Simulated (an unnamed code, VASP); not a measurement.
# ZrSe2: VASP beside the unnamed code, part 2 of 2

One calculation is typed for both programs; each brings its own data sets and cutoff. How far apart do they land?  The cell comes out of the VASP series on this material, whose earlier steps may have relaxed, scaled or displaced it; both programs get it as it stands.

VASP 6.6.1 and the unnamed code.

So far: The structure; VASP: band structure, HSE06.

### Step 3. The unnamed code: band structure, HSE06

Level of this step: the unnamed code beside VASP: Kohn-Sham DFT, plane waves, HSE06 (unnamed code).

The unnamed code runs on its default PAW (the set named soft_2) files.

The same cell, functional, mesh and smearing now go to the unnamed code, which takes its cutoff from its data sets.

Contents of input.yaml:

```yaml
crystal:
  lattice:
    - [3.7651855596, 0.0, 0.0]
    - [-1.8825927798, 3.2607463446, 0.0]
    - [0.0, 0.0, 6.1426779831]
  atoms:
    - { symbol: Zr, position: [0.0, 0.0, 0.0] }
    - { symbol: Se, position: [0.3333333333, 0.6666666667, 0.259487462] }
    - { symbol: Se, position: [0.6666666667, 0.3333333333, 0.740512538] }
hamiltonian:
  xc: { exchange: pbe, correlation: pbe, exx: { coeff: 0.25, omega: 0.2 } }
  pseudopotentials: { kind: paw }
kpoints:
  mp_grid: { grid: [4, 4, 3] }
  band_path:
    path:
      - [0.0, 0.0, 0.0]
      - [0.4, 0.0, 0.0]
      - [0.4, 0.2, 0.0]
      - [0.2, 0.2, 0.0]
      - [0.0, 0.0, 0.1]
      - [0.0, 0.0, 0.5]
      - [0.4, 0.0, 0.5]
      - [0.5, 0.0, 0.5]
      - [0.4, 0.2, 0.5]
      - [0.2, 0.2, 0.5]
      - [0.5, 0.0, 0.4]
      - [0.33333, 0.33333, 0.0]
      - [0.33333, 0.33333, 0.5]
    npoints: 1
scf:
  occupations: { method: gaussian, width: 0.05 }
  n_extra_bands: 7
output:
  forces: true
  stress: true
  eigenvalues: true
```

Command:

```sh
> dft run input.yaml --threads 4 --pin off --max-ram 9216MiB --backend cpu --events-out ev --progress --plain --runs-dir out
```

Numbers of over 12 decimals in the logs are rounded to 6 here.

Log:

```text
Warning: output.stress: scf.convergence.dr2_threshold = 1e-7 eV (the SCF's general default) is looser than the 3e-10 eV advised for a printed stress (1e-10 eV for each atom of the cell: 3). What an SCF threshold leaves in a stress goes as its square root, and in the free energy as the threshold itself, and one threshold admits the most on a small cell: [figures from the program's tests cut] Set scf.convergence.dr2_threshold to 3e-10 eV or tighter. The threshold is an SCF's pass mark: one that does not reach it within its budget of iterations ends unconverged, or closes short of it on a stop that the run arms, and scf.convergence.dr2_threshold's page says what that costs each kind of run
Warning: output.stress: scf.exx.energy_threshold = 1e-6 eV is looser than the 3e-8 eV advised for a stress under a hybrid functional (1e-8 eV for each atom of the cell: 3). Every SCF of the exchange loop can meet its threshold on dr2 while the loop round them stops early: no threshold on dr2 bounds what that leaves in the stress. Set scf.exx.energy_threshold to 3e-8 eV or tighter. The threshold is the loop's pass mark: a loop that does not reach it within its budget of cycles ends unconverged, and scf.exx.energy_threshold's page has the law
scf.n_extra_bands = 7 over 22 filled bands (N_el = 44.0): the run solves 29 bands
Engine: dft, x86_64-unknown-linux-gnu
Pseudopotentials: kind: paw
Pseudopotential: Zr, paw, valence charge 12, recommended cutoff 420 eV (normal), Zr.paw
Pseudopotential: Se, paw, valence charge 16, recommended cutoff 420 eV (normal), Se.paw
Functional definition: unnamed
  parameter a_1 = 0.25
  parameter omega_1 = 0.2/angstrom
  exchange = pbe_x + (-a_1)*pbe_x_sr(omega_1) + a_1*exact_x_sr(omega_1)
  correlation = pbe_c
Crystal: 3 atoms, lattice volume = 75.416 Å³
Basis set: ecut = 420 eV, 1473 PW (Γ), exchange–correlation on 54×54×90 points (8 copies of the dense FFT grid, shifted against one another)
Bands: 29, of which v1, the nominal top of the filled ones, is band 22 counted from 1 (21 counted from 0)
Symmetry: 12 space group operations
Space group: P-3m1 (ITA 164), of the structure as read, at distance tolerance 4.2e-5 Å
k-points: 9 of 48
Non-local potential: Zr, projectors of the file, l = 0: 3, l = 1: 2, l = 2: 2, l = 3: 2
Non-local potential: Se, projectors of the file, l = 0: 2, l = 1: 2, l = 2: 3, l = 3: 1
PAW form: soft (Blöchl's): semilocal exchange-correlation on the pseudo side does not see the compensation charge
PAW frozen core: Zr, regenerated for the run's functional, and the local potential with it (the file was generated under x = pbe(κ = 0.804, μ = 0.219515), c = pbe(β = 0.066725))
PAW frozen core: Se, regenerated for the run's functional, and the local potential with it (the file was generated under x = pbe(κ = 0.804, μ = 0.219515), c = pbe(β = 0.066725))
PAW one-centre angular grid: Zr, 590 points (default); XC on 64 Gauss nodes
PAW one-centre angular grid: Se, 590 points (default); XC on 64 Gauss nodes
Initial density: superposition of atomic densities (neutral atoms: chi_scale 0, normalization atom), corrected by the library's trained network
Initial wavefunctions: pseudopotential atomic-orbital guess
Functional: x = pbe(κ = 0.804, μ = 0.219515), c = pbe(β = 0.066725), warm-up for x = pbe(κ = 0.804, μ = 0.219515) + 0.25 (exact − pbe) at short range (hse, ω = 0.2 Å⁻¹), c = pbe(β = 0.066725)
SCF iter   1: F=—  HF=-15125.925313 eV  |F-HF|=—  |Δ(HF+E_count)|=         —  Δρ=3.13e-3  dr2=1.65e-2  ethr=1.77e-3  ⟨swp⟩=7.1  Hψ=1001  notcnv=0
preconditioner: auto → none  [insulator: Δε(μ)=0.296 eV  Ē_g=9.018 eV  σ=0.050 eV  W_gap=1.00  n_scr=22 (ndim 8)  ℏωp=17.1 eV  f_vac=0.043  D(μ)=0.00/eV (n_scr^D=0)]
SCF iter   2: F=—  HF=-15125.927579 eV  |F-HF|=—  |Δ(HF+E_count)|=   2.27e-3  Δρ=3.17e-3  dr2=2.77e-2  ethr=3.75e-5  ⟨swp⟩=3.8  Hψ=687  notcnv=0
iter 3 solved again at ethr=2.65e-6 eV; its pass at ethr=3.75e-5 eV (dr2=1.17e-3 eV) is discarded
SCF iter   3: F=—  HF=-15125.922926 eV  |F-HF|=—  |Δ(HF+E_count)|=   4.65e-3  Δρ=7.13e-4  dr2=1.18e-3  ethr=2.65e-6  ⟨swp⟩=2.1  Hψ=1072  notcnv=0
SCF iter   4: F=—  HF=-15125.922804 eV  |F-HF|=—  |Δ(HF+E_count)|=   1.22e-4  Δρ=2.61e-4  dr2=4.51e-5  ethr=2.65e-6  ⟨swp⟩=3.0  Hψ=484  notcnv=0
SCF iter   5: F=-15125.922834 eV  HF=-15125.922833 eV  |F-HF|=5.63e-7  |Δ(HF+E_count)|=   2.95e-5  Δρ=6.67e-5  dr2=1.76e-6  ethr=1.03e-7  ⟨swp⟩=3.8  Hψ=563  notcnv=0
SCF 1 stopped early in 5 iterations: F = -15125.922834 eV  dr2 = 1.76e-6
  greatest PAW one-centre occupation: 1.000 electrons in one spin orbital (limit 2), on the Se atom at site 2 (counted from 0), in its partial waves of l = 2
Initial density: handed on by an earlier stage of this run
Initial wavefunctions: those handed on with the density
Functional: x = pbe(κ = 0.804, μ = 0.219515) + 0.25 (exact − pbe) at short range (hse, ω = 0.2 Å⁻¹), c = pbe(β = 0.066725)
[...]
SCF iter   3: F=—  HF=-15131.536630 eV  |F-HF|=—  |Δ(HF+E_count)|=   6.04e-2  Δρ=2.13e-3  dr2=4.04e-3  ethr=4.00e-8  ⟨swp⟩=6.0  Hψ=1238  notcnv=0
SCF iter   4: F=—  HF=-15131.549886 eV  |F-HF|=—  |Δ(HF+E_count)|=   1.33e-2  Δρ=1.37e-3  dr2=1.34e-3  ethr=4.00e-8  ⟨swp⟩=5.0  Hψ=993  notcnv=0
[...]
SCF iter   6: F=—  HF=-15131.549768 eV  |F-HF|=—  |Δ(HF+E_count)|=   2.13e-4  Δρ=1.40e-4  dr2=1.15e-5  ethr=4.00e-8  ⟨swp⟩=4.8  Hψ=649  notcnv=0
SCF iter   7: F=-15131.549767 eV  HF=-15131.549767 eV  |F-HF|=1.62e-7  |Δ(HF+E_count)|=   1.74e-6  Δρ=2.02e-5  dr2=3.10e-6  ethr=1.97e-8  ⟨swp⟩=3.0  Hψ=502  notcnv=0
SCF 2 stopped early in 7 iterations: F = -15131.549767 eV  dr2 = 3.10e-6
  Residual-converged pass: ⟨swp⟩=3.9  Hψ=681  notcnv=0  max |occ|·‖R‖ = 6.5e-6 eV (tolerance 6.7e-6 eV)  dr2=3.11e-6  dr2_onsite=2.28e-8  max |Δocc| = 3.4e-41
hybrid outer 1: dexx = +1.609e-2 eV, tail = 1.25e-4 eV
Exchange kernel: α = 0.2500, screened, ω = 0.2000 Å⁻¹, Wigner–Seitz truncation, v(0) = 1105.9658 eV·Å³, q-mesh 4×4×3, nearest image of the exchange supercell L = 15.06 Å, pair-density grid 18×18×27, without the augmentation charges, whose exchange is taken in its separable form by FFT convolution over the k-point mesh (sized by the pseudopotential files, 24×24×45 at the most), smooth part of the exact exchange by density-matrix convolution
Frozen-core exchange: fock
SCF iter   1: F=—  HF=-15131.550090 eV  |F-HF|=—  |Δ(HF+E_count)|=         —  Δρ=5.10e-5  dr2=1.18e-6  ethr=1.42e-6  ⟨swp⟩=3.7  Hψ=540  notcnv=0
preconditioner: auto → none  [insulator: Δε(μ)=0.889 eV  Ē_g=10.377 eV  σ=0.050 eV  W_gap=1.00  n_scr=22 (ndim 8)  ℏωp=17.1 eV  f_vac=0.046  D(μ)=0.00/eV (n_scr^D=0)]
SCF iter   2: F=—  HF=-15131.550091 eV  |F-HF|=—  |Δ(HF+E_count)|=   1.35e-6  Δρ=2.63e-5  dr2=4.73e-7  ethr=2.37e-9  ⟨swp⟩=4.0  Hψ=773  notcnv=0
SCF iter   3: F=—  HF=-15131.550091 eV  |F-HF|=—  |Δ(HF+E_count)|=   8.09e-8  Δρ=1.11e-5  dr2=1.73e-7  ethr=7.64e-10  ⟨swp⟩=3.0  Hψ=474  notcnv=0
SCF iter   4: F=—  HF=-15131.550092 eV  |F-HF|=—  |Δ(HF+E_count)|=   7.25e-7  Δρ=6.66e-6  dr2=4.14e-8  ethr=8.40e-11  ⟨swp⟩=4.1  Hψ=871  notcnv=0
SCF iter   5: F=—  HF=-15131.550092 eV  |F-HF|=—  |Δ(HF+E_count)|=   9.75e-9  Δρ=1.04e-6  dr2=2.30e-9  ethr=7.45e-11  ⟨swp⟩=3.0  Hψ=493  notcnv=0
SCF iter   6: F=-15131.550092 eV  HF=-15131.550092 eV  |F-HF|=3.27e-10  |Δ(HF+E_count)|=   1.16e-8  Δρ=8.72e-7  dr2=5.10e-10  ethr=1.14e-12  ⟨swp⟩=4.1  Hψ=741  notcnv=0
SCF 3 converged in 6 iterations: F = -15131.550092 eV  dr2 = 5.10e-10
  Residual-converged pass: ⟨swp⟩=2.4  Hψ=463  notcnv=0  max |occ|·‖R‖ = 4.5e-7 eV (tolerance 4.8e-7 eV)  dr2=5.10e-10  dr2_onsite=1.94e-10  max |Δocc| = 7.0e-44
hybrid outer 2: dexx = +1.005e-6 eV, tail = 3.10e-8 eV, Δε = 1.49e-3 eV (about 4.83e-5 eV left of the loop's levels), ΔF = 1.67e-2 eV/Å (tail 2.50e-3)
Exchange kernel: α = 0.2500, screened, ω = 0.2000 Å⁻¹, Wigner–Seitz truncation, v(0) = 1105.9658 eV·Å³, q-mesh 4×4×3, nearest image of the exchange supercell L = 15.06 Å, pair-density grid 18×18×27, without the augmentation charges, whose exchange is taken in its separable form by FFT convolution over the k-point mesh (sized by the pseudopotential files, 24×24×45 at the most), smooth part of the exact exchange by density-matrix convolution
Frozen-core exchange: fock
SCF iter   1: F=—  HF=-15131.550092 eV  |F-HF|=—  |Δ(HF+E_count)|=         —  Δρ=1.96e-6  dr2=1.95e-9  ethr=3.52e-10  ⟨swp⟩=6.1  Hψ=633  notcnv=0
SCF iter   2: F=-15131.550092 eV  HF=-15131.550092 eV  |F-HF|=6.55e-11  |Δ(HF+E_count)|=  2.31e-10  Δρ=4.61e-7  dr2=1.69e-10  ethr=3.11e-12  ⟨swp⟩=4.0  Hψ=712  notcnv=0
SCF 4 converged in 2 iterations: F = -15131.550092 eV  dr2 = 1.69e-10
  Residual-converged pass: ⟨swp⟩=2.9  Hψ=496  notcnv=0  max |occ|·‖R‖ = 4.6e-7 eV (tolerance 4.8e-7 eV)  dr2=1.69e-10  dr2_onsite=6.16e-11  max |Δocc| = 2.8e-46
hybrid outer 3: dexx = +4.838e-10 eV, tail = 4.71e-10 eV, Δε = 4.51e-5 eV (about 9.37e-6 eV left of the loop's levels), ΔF = 8.07e-5 eV/Å (tail 2.54e-4)
NSCF: frozen V_eff on 13 k-points
hybrid SCF converged: 3 outer / 15 inner (+5 warm-up), last move |dexx| = 4.84e-10 eV, tail = 4.71e-10 eV
Stability not checked: this state was not tested for a lower state beside it, because the functional holds exact exchange (a hybrid, or Hartree-Fock), whose exchange loop this test does not read (fock_operator; see scf.lower_state_search)
Free energy (F): -15131.550092 eV
Frozen-core exchange: fock
Harris-Foulkes:  -15131.550092 eV  (|F-HF|=6.55e-11)
Internal energy: -15131.550092 eV  (E = F + TS)
E sigma→0 (E₀):  -15131.550092 eV
Fermi energy:    9.192120 eV
--- Per-component energies (eV) ---
  E_band       = -1002.518215
  E_kinetic    = 568.128555
  E_local      = -5724.672043  (includes V_loc(G=0)·N_el)
  E_nonlocal   = -1116.944367
  E_hartree    = 2708.737364
  E_xc         = -297.717902
  E_vxc        = -310.168695  (∫ρ·V_xc dr)
  E_exx        = -168.727582  (= α·E_x^exact, valence–valence)
  E_paw        = -6681.221021  (= ΣΔE_a)
  E_vpaw       = 501.119697  (= ΣTr[D̂ρ^β])
  E_aug_tail   = -0.001165  (compensation charges beyond the density's cutoff)
  E_ewald      = -4416.595516
  E_core_change = -2.536416  (= ΣΔE_core)
  E_smearing   = -0.000000  (= −TS)
  E_closure    = 0.000000  (closes the sum)
  Σ components = -15131.550092   (vs F -15131.550092, Δ=0.00e0)
--- Forces (eV/Å), atoms counted from 1 ---
  atom   1  Zr     0.00000000    -0.00000000     0.00000000
  atom   2  Se     0.00000000     0.00000000    -0.35020236
  atom   3  Se    -0.00000000    -0.00000000     0.35020236
  max |Σ_I F_I| component: 4.63e-18 eV/Å
--- Stress (GPa, compression-positive) ---
        1.056773       0.000000      -0.000000
       -0.000000       1.056773      -0.000000
       -0.000000      -0.000000      -0.282120
  P = ⅓ Tr σ = 0.6105 GPa (6.105 kbar)
--- Band table (eV; the first three rows and the last of 9) ---
  k-point 0: bands = [... 18 lower, 5.7563, 8.6829, 8.6829, 8.7501, 10.5038, 10.5038, 10.8980, 13.6459, ... 3 higher]
  k-point 1: bands = [... 18 lower, 5.8080, 6.9757, 8.5084, 8.5084, 10.4776, 10.4776, 11.3354, 14.0256, ... 3 higher]
  k-point 2: bands = [... 18 lower, 5.6661, 5.9746, 7.5154, 7.8904, 10.1660, 11.6477, 11.7690, 13.7935, ... 3 higher]
  k-point 8: bands = [... 18 lower, 5.6441, 5.9471, 6.2862, 6.8837, 11.0053, 11.3971, 12.4046, 13.5092, ... 3 higher]
```

Run time: 22 s. Hardware: 4 threads of Intel Xeon 6975P-C (Granite Rapids), shared host; peak memory 1.1 GiB; 77 s of CPU time.

### Step 4. Comparison

Known differences besides the PAW data sets themselves: exact exchange at q = 0 is treated differently, which shows on coarse meshes; VASP keeps PBE cores, the unnamed code makes them for the functional; the data sets hold 44 valence electrons in the unnamed code (default PAW (the set named soft_2) files) and 24 in VASP; the cutoff is 420 eV in the unnamed code and 400 eV in VASP; VASP takes a coarser grid for exact exchange (PRECFOCK = Fast). Total energies have different zeros and are not compared.

Compared:

| quantity | unnamed code | VASP | difference |
| --- | --- | --- | --- |
| gap over the path points (eV) | 0.804 | 0.815 | -0.011 |

Forces (eV/Å; atoms numbered as in POSCAR):

| atom | unnamed code x, y, z | VASP x, y, z |
| --- | --- | --- |
| Zr1 | 0.000, 0.000, 0.000 | 0.000, 0.000, 0.000 |
| Se2 | 0.000, 0.000, -0.350 | 0.000, 0.000, -0.367 |
| Se3 | 0.000, 0.000, 0.350 | 0.000, 0.000, 0.367 |

Levels at points of the path, from each program's valence-band top (eV; 4 filled, then empty):

| k (reciprocal lattice) | unnamed code | VASP |
| --- | --- | --- |
| 0.000 0.000 0.000 | -2.99 -0.07 -0.07 0.00 1.75 1.75 2.15 | -2.99 -0.07 -0.07 0.00 1.76 1.76 2.16 |
| 0.400 0.000 0.000 | -3.31 -2.78 -2.14 -1.57 1.09 3.34 3.75 | -3.30 -2.77 -2.13 -1.57 1.10 3.35 3.75 |
| 0.400 0.200 0.000 | -3.13 -2.85 -2.81 -2.11 2.20 3.38 3.53 | -3.13 -2.84 -2.81 -2.11 2.20 3.39 3.53 |
| 0.200 0.200 0.000 | -3.69 -2.83 -2.48 -1.29 2.00 2.85 3.69 | -3.68 -2.82 -2.48 -1.28 2.01 2.86 3.70 |
| 0.000 0.000 0.100 | -2.99 -0.25 -0.09 -0.09 1.75 1.75 2.25 | -2.98 -0.25 -0.09 -0.09 1.76 1.76 2.26 |
| 0.000 0.000 0.500 | -2.92 -2.52 -0.30 -0.30 1.72 1.72 2.64 | -2.92 -2.51 -0.30 -0.30 1.73 1.73 2.65 |
| 0.400 0.000 0.500 | -2.99 -2.74 -1.31 -1.22 0.93 3.39 3.68 | -2.99 -2.73 -1.31 -1.22 0.94 3.39 3.68 |
| 0.500 0.000 0.500 | -3.05 -2.97 -1.18 -1.16 0.80 3.44 3.87 | -3.05 -2.96 -1.18 -1.16 0.81 3.45 3.88 |
| 0.400 0.200 0.500 | -3.05 -3.03 -2.39 -1.79 1.83 3.29 3.37 | -3.05 -3.02 -2.39 -1.78 1.84 3.30 3.38 |
| 0.200 0.200 0.500 | -2.72 -2.46 -2.36 -1.48 2.21 2.30 3.68 | -2.71 -2.46 -2.35 -1.48 2.22 2.31 3.69 |

The forces differ by 8.0 meV/Å r.m.s., which is 4.6 % of the r.m.s. force of 0.17 eV/Å (both taken over all components). Among the levels compared (up to four filled and three empty ones at each point), filled levels agree within 8 meV and empty ones within 11 meV.

### Step 5. What came out

| Item | Value |
| --- | --- |
| difference in gap over the path points (band structure, HSE06) | -0.011 eV |
| r.m.s. force difference (band structure, HSE06) | 8 meV/Å |

In words: The r.m.s. force difference is 8 meV/Å (band structure, HSE06), within the 12 meV/Å picked in this series as the mark of a large difference. Differences of this kind measure data sets and numerical settings, not the functional's error against experiment.

[Lines on the potential files, build, host, timing and source positions are cut from VASP's logs without a mark.]

[Logs are printed without paths, hosts, clocks, repeated set-up lines and the standing remarks that a program may print on its own settings, such as how far it seeks lower states.]

[Hosts, paths, dates, database ids (printed as entryN), source tags and the programs' standing remarks are cut or masked in the printed files.]
